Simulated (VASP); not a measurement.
# SrGaSnH (P3m1) in VASP: single point with PBE

Aim: the single point of SrGaSnH with PBE.

Everything below comes from runs of VASP 6.6.1. Logs are shortened: lines on timing, memory, paths and dates and some standing lists are left out, and cuts for length are marked.

## 1. Starting point

The structure is trigonal, space group P3m1 (No. 156). The conventional cell has a = 4.483 Å, b = 4.483 Å, c = 5.191 Å, α = 90.00°, β = 90.00°, γ = 120.00°. Sr (site symmetry 3m) has 3 H at 2.61 Å as nearest neighbours. Around Ga (site symmetry 3m) lie 1 H at 1.74 Å. Around Sn (site symmetry 3m) lie 3 Ga at 2.70 Å. H (site symmetry 3m) has 1 Ga at 1.74 Å as nearest neighbours.

## 2. Single point, PBE

Input file INCAR:

```
SYSTEM = SrGaSnH
PREC = Accurate ; ENCUT = 520
EDIFF = 1E-6 ; ISMEAR = 0
SIGMA = 0.03 ; LREAL = .False.
LASPH = .True. ; NELM = 100
ALGO = Fast ; ISIF = 2
LWAVE = .False. ; LCHARG = .True.
GGA = PE ; LELF = .True.
LVHAR = .True. ; NBANDS = 27
```

Input file KPOINTS:

```
Automatic mesh
0
Gamma
  9 9 8
  0 0 0
```

Input file POSCAR:

```
SrGaSnH
1.0
    4.4829020427      0.0000000000      0.0000000000
   -2.2414510213      3.8823070516      0.0000000000
    0.0000000000      0.0000000000      5.1912000000
Sr Ga Sn H
1 1 1 1
Direct
    0.0000000000      0.0000000000      0.0000000000
    0.6666666667      0.3333333333      0.6006000000
    0.3333333333      0.6666666667      0.4521000000
    0.6666666667      0.3333333333      0.9366000000
```

Potentials or basis: VASP PAW PBE potentials, release 64 (Sr_sv, Ga_d, Sn_d, H).

The run is started by

```bash
$ cat potpaw_PBE.64/Sr_sv/POTCAR potpaw_PBE.64/Ga_d/POTCAR potpaw_PBE.64/Sn_d/POTCAR potpaw_PBE.64/H/POTCAR > POTCAR
$ mpirun -np 1 vasp_std > vasp.out
```

OUTCAR:

```text
SYSTEM = SrGaSnH
   PREC = Accurate
   ENCUT = 520
   EDIFF = 1E-6
   ISMEAR = 0
   LREAL = .False.
   LASPH = .True.
   NELM = 100
   ISIF = 2
   GGA = PE

 ion  position               nearest neighbor table
   1  0.000  0.000  0.000-   4 2.61   4 2.61   4 2.61   2 3.32   2 3.32   2 3.32   3 3.49   3 3.49
                             3 3.49   3 3.85   3 3.85   3 3.85
   2  0.667  0.333  0.601-   4 1.74   3 2.70   3 2.70   3 2.70   1 3.32   1 3.32   1 3.32
   3  0.333  0.667  0.452-   2 2.70   2 2.70   2 2.70   1 3.49   1 3.49   1 3.49   1 3.85   1 3.85
                             1 3.85
   4  0.667  0.333  0.937-   2 1.74   1 2.61   1 2.61   1 2.61

  LATTYP: Found a hexagonal cell.
 ALAT       =     4.4829020427
 C/A-ratio  =     1.1579998739

  Lattice vectors:

 A1 = (   4.4829020427,   0.0000000000,   0.0000000000)
 A2 = (  -2.2414510213,   3.8823070516,   0.0000000000)
 A3 = (   0.0000000000,   0.0000000000,   5.1912000000)

Analysis of symmetry for initial positions (statically):
=====================================================================
 Subroutine PRICEL returns:
 Original cell was already a primitive cell.

 Routine SETGRP: Setting up the symmetry group for a
 hexagonal supercell.

 Subroutine GETGRP returns: Found  6 space group operations
 (whereof  6 operations were pure point group operations)
 out of a pool of 24 trial point group operations.

The static configuration has the point symmetry C_3v.

Analysis of symmetry for dynamics (positions and initial velocities):
=====================================================================
 Subroutine PRICEL returns:
 Original cell was already a primitive cell.

 Routine SETGRP: Setting up the symmetry group for a
 hexagonal supercell.

 Subroutine GETGRP returns: Found  6 space group operations
 (whereof  6 operations were pure point group operations)
 out of a pool of 24 trial point group operations.

The dynamic configuration has the point symmetry C_3v.

 Subroutine INISYM returns: Found  6 space group operations
 (whereof  6 operations are pure point group operations),
 and found     1 'primitive' translations

----------------------------------------------------------------------------------------

                                     Primitive cell

  volume of cell :      90.3477

  direct lattice vectors                    reciprocal lattice vectors
     4.482902043  0.000000000  0.000000000     0.223069786  0.128789401  0.000000000
    -2.241451021  3.882307052  0.000000000     0.000000000  0.257578802  0.000000000
     0.000000000  0.000000000  5.191200000     0.000000000  0.000000000  0.192633688

  length of vectors
     4.482902043  4.482902043  5.191200000     0.257578802  0.257578802  0.192633688

  position of ions in fractional coordinates (direct lattice)
     0.000000000  0.000000000  0.000000000
     0.666666667  0.333333333  0.600600000
     0.333333333  0.666666667  0.452100000
     0.666666667  0.333333333  0.936600000

  ion indices of the primitive-cell ions
   primitive index   ion index
                 1           1
                 2           2
                 3           3
                 4           4

----------------------------------------------------------------------------------------

 KPOINTS: Automatic mesh

Automatic generation of k-mesh.
 Grid dimensions read from file:
 generate k-points for:    9    9    8

 Generating k-lattice:

  Cartesian coordinates                     Fractional coordinates (reciprocal lattice)
     0.024785532  0.014309933  0.000000000     0.111111111  0.000000000  0.000000000
     0.000000000  0.028619867  0.000000000     0.000000000  0.111111111  0.000000000
     0.000000000  0.000000000  0.024079211     0.000000000  0.000000000  0.125000000

  Length of vectors
     0.028619867  0.028619867  0.024079211

  Shift w.r.t. Gamma in fractional coordinates (k-lattice)
     0.000000000  0.000000000  0.000000000

 Subroutine IBZKPT returns following result:
 ===========================================

 Found     81 irreducible k-points:

 Following reciprocal coordinates:
            Coordinates               Weight
  0.000000  0.000000  0.000000      1.000000
  0.111111  0.000000  0.000000      6.000000
  0.222222  0.000000  0.000000      6.000000
  0.333333  0.000000  0.000000      6.000000
  0.444444  0.000000  0.000000      6.000000
  0.111111  0.111111  0.000000      6.000000
[... 16 lines left out ...]
  0.222222  0.111111  0.125000     12.000000
 -0.111111  0.333333  0.125000     12.000000
 [... further k-points ...]
   k-points           NKPTS =     81   k-points in BZ     NKDIM =     81   number of bands    NBANDS=     27
   number of dos      NEDOS =    301   number of ions     NIONS =      4
   total plane-waves  NPLWV =  51840
   dimension x,y,z NGX =    36 NGY =   36 NGZ =   40
   dimension x,y,z NGXF=    72 NGYF=   72 NGZF=   80
   ions per type =               1   1   1   1
   NGX,Y,Z   is equivalent  to a cutoff of  13.35, 13.35, 12.81 a.u.
   NGXF,Y,Z  is equivalent  to a cutoff of  26.70, 26.70, 25.62 a.u.
 SYSTEM =  SrGaSnH
   PREC   = accura    normal or accurate (medium, high low for compatibility)
   ISTART =      0    job   : 0-new  1-cont  2-samecut
   ICHARG =      2    charge: 1-file 2-atom 10-const
   ISPIN  =      1    spin polarized calculation?
   LNONCOLLINEAR =      F non collinear calculations
   LSORBIT =      F    spin-orbit coupling
   LASPH  =      T    aspherical Exc in radial PAW
   ENCUT  =  520.0 eV  38.22 Ry    6.18 a.u.   8.34  8.34  9.65*2*pi/ulx,y,z
   NELM   =    100;   NELMIN=  2; NELMDL= -5     # of ELM steps
   EDIFF  = 0.1E-05   stopping-criterion for ELM
   LREAL  =      F    real-space projection
   EDIFFG = 0.1E-04   stopping-criterion for IOM
   NSW    =      0    number of steps for IOM
   IBRION =     -1    ionic relax: 0-MD 1-quasi-New 2-CG
   NFREE  =      0    steps in history (QN), initial steepest desc. (CG)
   ISIF   =      2    stress and relaxation
   ISYM   =      2    0-nonsym 1-usesym 2-fastsym
   POTIM  = 0.5000    time-step for ionic-motion
   TEBEG  =    0.0;   TEEND  =   0.0 temperature during run
   PSTRESS=    0.0 pullay stress
   NELECT =      38.0000    total number of electrons
   NUPDOWN=      -1.0000    fix difference up-down
   EMIN   =  10.00;   EMAX   =-10.00  energy-range for DOS
   EFERMI =   0.00;   METHOD = LEGACY
   ISMEAR =     0;   SIGMA  =   0.03  broadening in eV -4-tet -1-fermi 0-gaus
   EFERMI_NEDOS =   21; number of points for ismear=-14 and -15
   IALGO  =     68    algorithm
   IMIX   =      4    mixing-type and parameters
     AMIX     =   0.40;   BMIX     =  1.00
     AMIX_MAG =   1.60;   BMIX_MAG =  1.00
  volume/ion in A,a.u.               =      22.59       152.42
  Fermi-wavevector in a.u.,A,eV,Ry     =   1.226583  2.317906 20.470057  1.504507
  Thomas-Fermi vector in A             =   2.361579
   LORBIT       =      0    0 simple, 1 ext, 2 COOP (PROOUT), +10 PAW based schemes
   GGA     = PE    functional components
   LHFCALC =     F    Hartree Fock is set to
   AEXX    =    0.0000 exact exchange contribution
   IVDW    =     0    specifies the selected vdW correction
   LEPSILON=     F    determine dielectric tensor
   LRPA    =     F    only Hartree local field effects (RPA)
 non-spin polarized calculation
 RMM-DIIS sequential band-by-band and
 Gauss-broadening in eV      SIGMA  =   0.03
  energy-cutoff  :      520.00
  volume of cell :       90.35
 maximum number of plane-waves:      2452
 NGX is ok and might be reduce to    36
   NGX = 17   NGY = 17   NGZ = 19

 number of electron      38.0000003 magnetization

 Free energy of the ion-electron system (eV)
  ---------------------------------------------------
  ext. energy  EPLUGINS =         0.00000000
  ---------------------------------------------------
  free energy    TOTEN  =       -13.58133786 eV

  energy without entropy =      -13.58133786  energy(sigma->0) =      -13.58133786

 E-fermi :   4.8578     XC(G=0):  -9.4207

 val. band max:        4.6020861957   @ k =   0.0000   0.0000   0.5000
 cond. band min:       4.9911949557   @ k =   0.0000   0.0000   0.5000
 fundamental gap:      0.3891087601
 Fermi energy:         4.8578140607

 k-point     1 :       0.0000    0.0000    0.0000
  band No.  band energies     occupation
      1     -31.3594      2.00000
      2     -16.4666      2.00000
      3     -16.4666      2.00000
      4     -16.3962      2.00000
      5     -16.3962      2.00000
      6     -16.3848      2.00000
[... 19 lines left out ...]
     26       8.6758      0.00000
     27       8.8948      0.00000

 k-point     2 :       0.1111    0.0000    0.0000
  band No.  band energies     occupation
      1     -31.3588      2.00000
      2     -16.4670      2.00000
      3     -16.4655      2.00000
      4     -16.3969      2.00000
      5     -16.3961      2.00000
      6     -16.3842      2.00000
[... 19 lines left out ...]
     26       9.1396      0.00000
     27       9.1730      0.00000

 k-point     3 :       0.2222    0.0000    0.0000
  band No.  band energies     occupation
      1     -31.3571      2.00000
      2     -16.4680      2.00000
      3     -16.4628      2.00000
      4     -16.3986      2.00000
      5     -16.3960      2.00000
      6     -16.3825      2.00000
[... 19 lines left out ...]
     26       9.7055      0.00000
     27      10.3049      0.00000

 k-point     4 :       0.3333    0.0000    0.0000
  band No.  band energies     occupation
      1     -31.3552      2.00000
      2     -16.4691      2.00000
      3     -16.4597      2.00000
      4     -16.4005      2.00000
      5     -16.3957      2.00000
      6     -16.3806      2.00000
[... 19 lines left out ...]
     26      10.4854      0.00000
     27      10.7520      0.00000
[... 516 lines left out ...]
      4     -16.3980      2.00000
      5     -16.3963      2.00000
      6     -16.3828      2.00000
[... 19 lines left out ...]
     26       9.1513      0.00000
     27      10.3413      0.00000

 k-point    23 :       0.2222    0.1111    0.1250
  band No.  band energies     occupation
      1     -31.3558      2.00000
      2     -16.4682      2.00000
      3     -16.4613      2.00000
      4     -16.3995      2.00000
      5     -16.3963      2.00000
      6     -16.3810      2.00000
[... 19 lines left out ...]
     26      10.0942      0.00000
     27      10.6885      0.00000

 k-point    24 :      -0.1111    0.3333    0.1250
  band No.  band energies     occupation
      1     -31.3558      2.00000
      2     -16.4680      2.00000
      3     -16.4613      2.00000
      4     -16.3995      2.00000
      5     -16.3963      2.00000
      6     -16.3810      2.00000
[... 19 lines left out ...]
     26       9.6449      0.00000
     27      10.6229      0.00000

 [... further k-points ...]
[... 5 lines left out ...]
  --------------------------------------------------------------------------------------
  -------------------------------------------------------------------------------------
  Total        0.0508422      0.0508422     -0.0177867      0.0000000     -0.0000000     -0.0000000
  in kB        0.9016084      0.9016084     -0.3154207      0.0000000     -0.0000000     -0.0000000
  external PRESSURE =       0.4959321 kB  Pullay stress =       0.0000000 kB

 VOLUME and BASIS-vectors are now :
 -----------------------------------------------------------------------------
  energy-cutoff  :      520.00
  volume of cell :       90.35
      direct lattice vectors                 reciprocal lattice vectors
     4.482902043  0.000000000  0.000000000     0.223069786  0.128789401  0.000000000
    -2.241451021  3.882307052  0.000000000     0.000000000  0.257578802  0.000000000
     0.000000000  0.000000000  5.191200000     0.000000000  0.000000000  0.192633688

 POSITION                                       TOTAL-FORCE (eV/Angst)
 -----------------------------------------------------------------------------------
      0.00000      0.00000      0.00000         0.000000     -0.000000     -0.010409
      2.24145      1.29410      3.11783        -0.000000      0.000000     -0.019601
     -0.00000      2.58820      2.34694        -0.000000     -0.000000      0.011040
      2.24145      1.29410      4.86208         0.000000     -0.000000      0.018970
 -----------------------------------------------------------------------------------
    total drift:                               -0.000001      0.000000     -0.000085

  FREE ENERGIE OF THE ION-ELECTRON SYSTEM (eV)
  ---------------------------------------------------
  free  energy   TOTEN  =       -13.5813378562 eV

  energy  without entropy=      -13.5813378562  energy(sigma->0) =      -13.58133786
```

Run time: 10 min. Hardware: 1 thread of AMD EPYC 7R43 (Zen 3), shared host; peak memory 0.35 GiB.

What came out:

* Free energy: -13.5813 eV
* Pressure: 0.0 GPa
* Largest force: 0.020 eV/Å
* Band gap on the k mesh: 0.39 eV, direct

Forces on the atoms (eV/Å):
```
Sr   0.000  0.000 -0.010
Ga   0.000  0.000 -0.020
Sn   0.000  0.000  0.011
H    0.000  0.000  0.019
```

Levels at points of the mesh, in eV from the valence-band top:
| k point | band 15 | band 16 | band 17 | band 18 | band 19 | band 20 | band 21 | band 22 | band 23 | band 24 |
| --- | --- | --- | --- | --- | --- | --- | --- | --- | --- | --- |
| (0.00, 0.00, 0.00) | -9.79 | -4.90 | -1.96 | -0.59 | -0.59 | 0.67 | 2.92 | 2.92 | 3.30 | 3.69 |
| (0.00, 0.00, 0.50) | -9.28 | -6.35 | -0.36 | 0.00 | 0.00 | 0.39 | 1.38 | 1.38 | 2.54 | 2.54 |

Caveat: spin-orbit coupling is left out, which moves the levels of the heavy elements; an odd mesh through Γ misses points on the zone boundary, where band edges often lie.
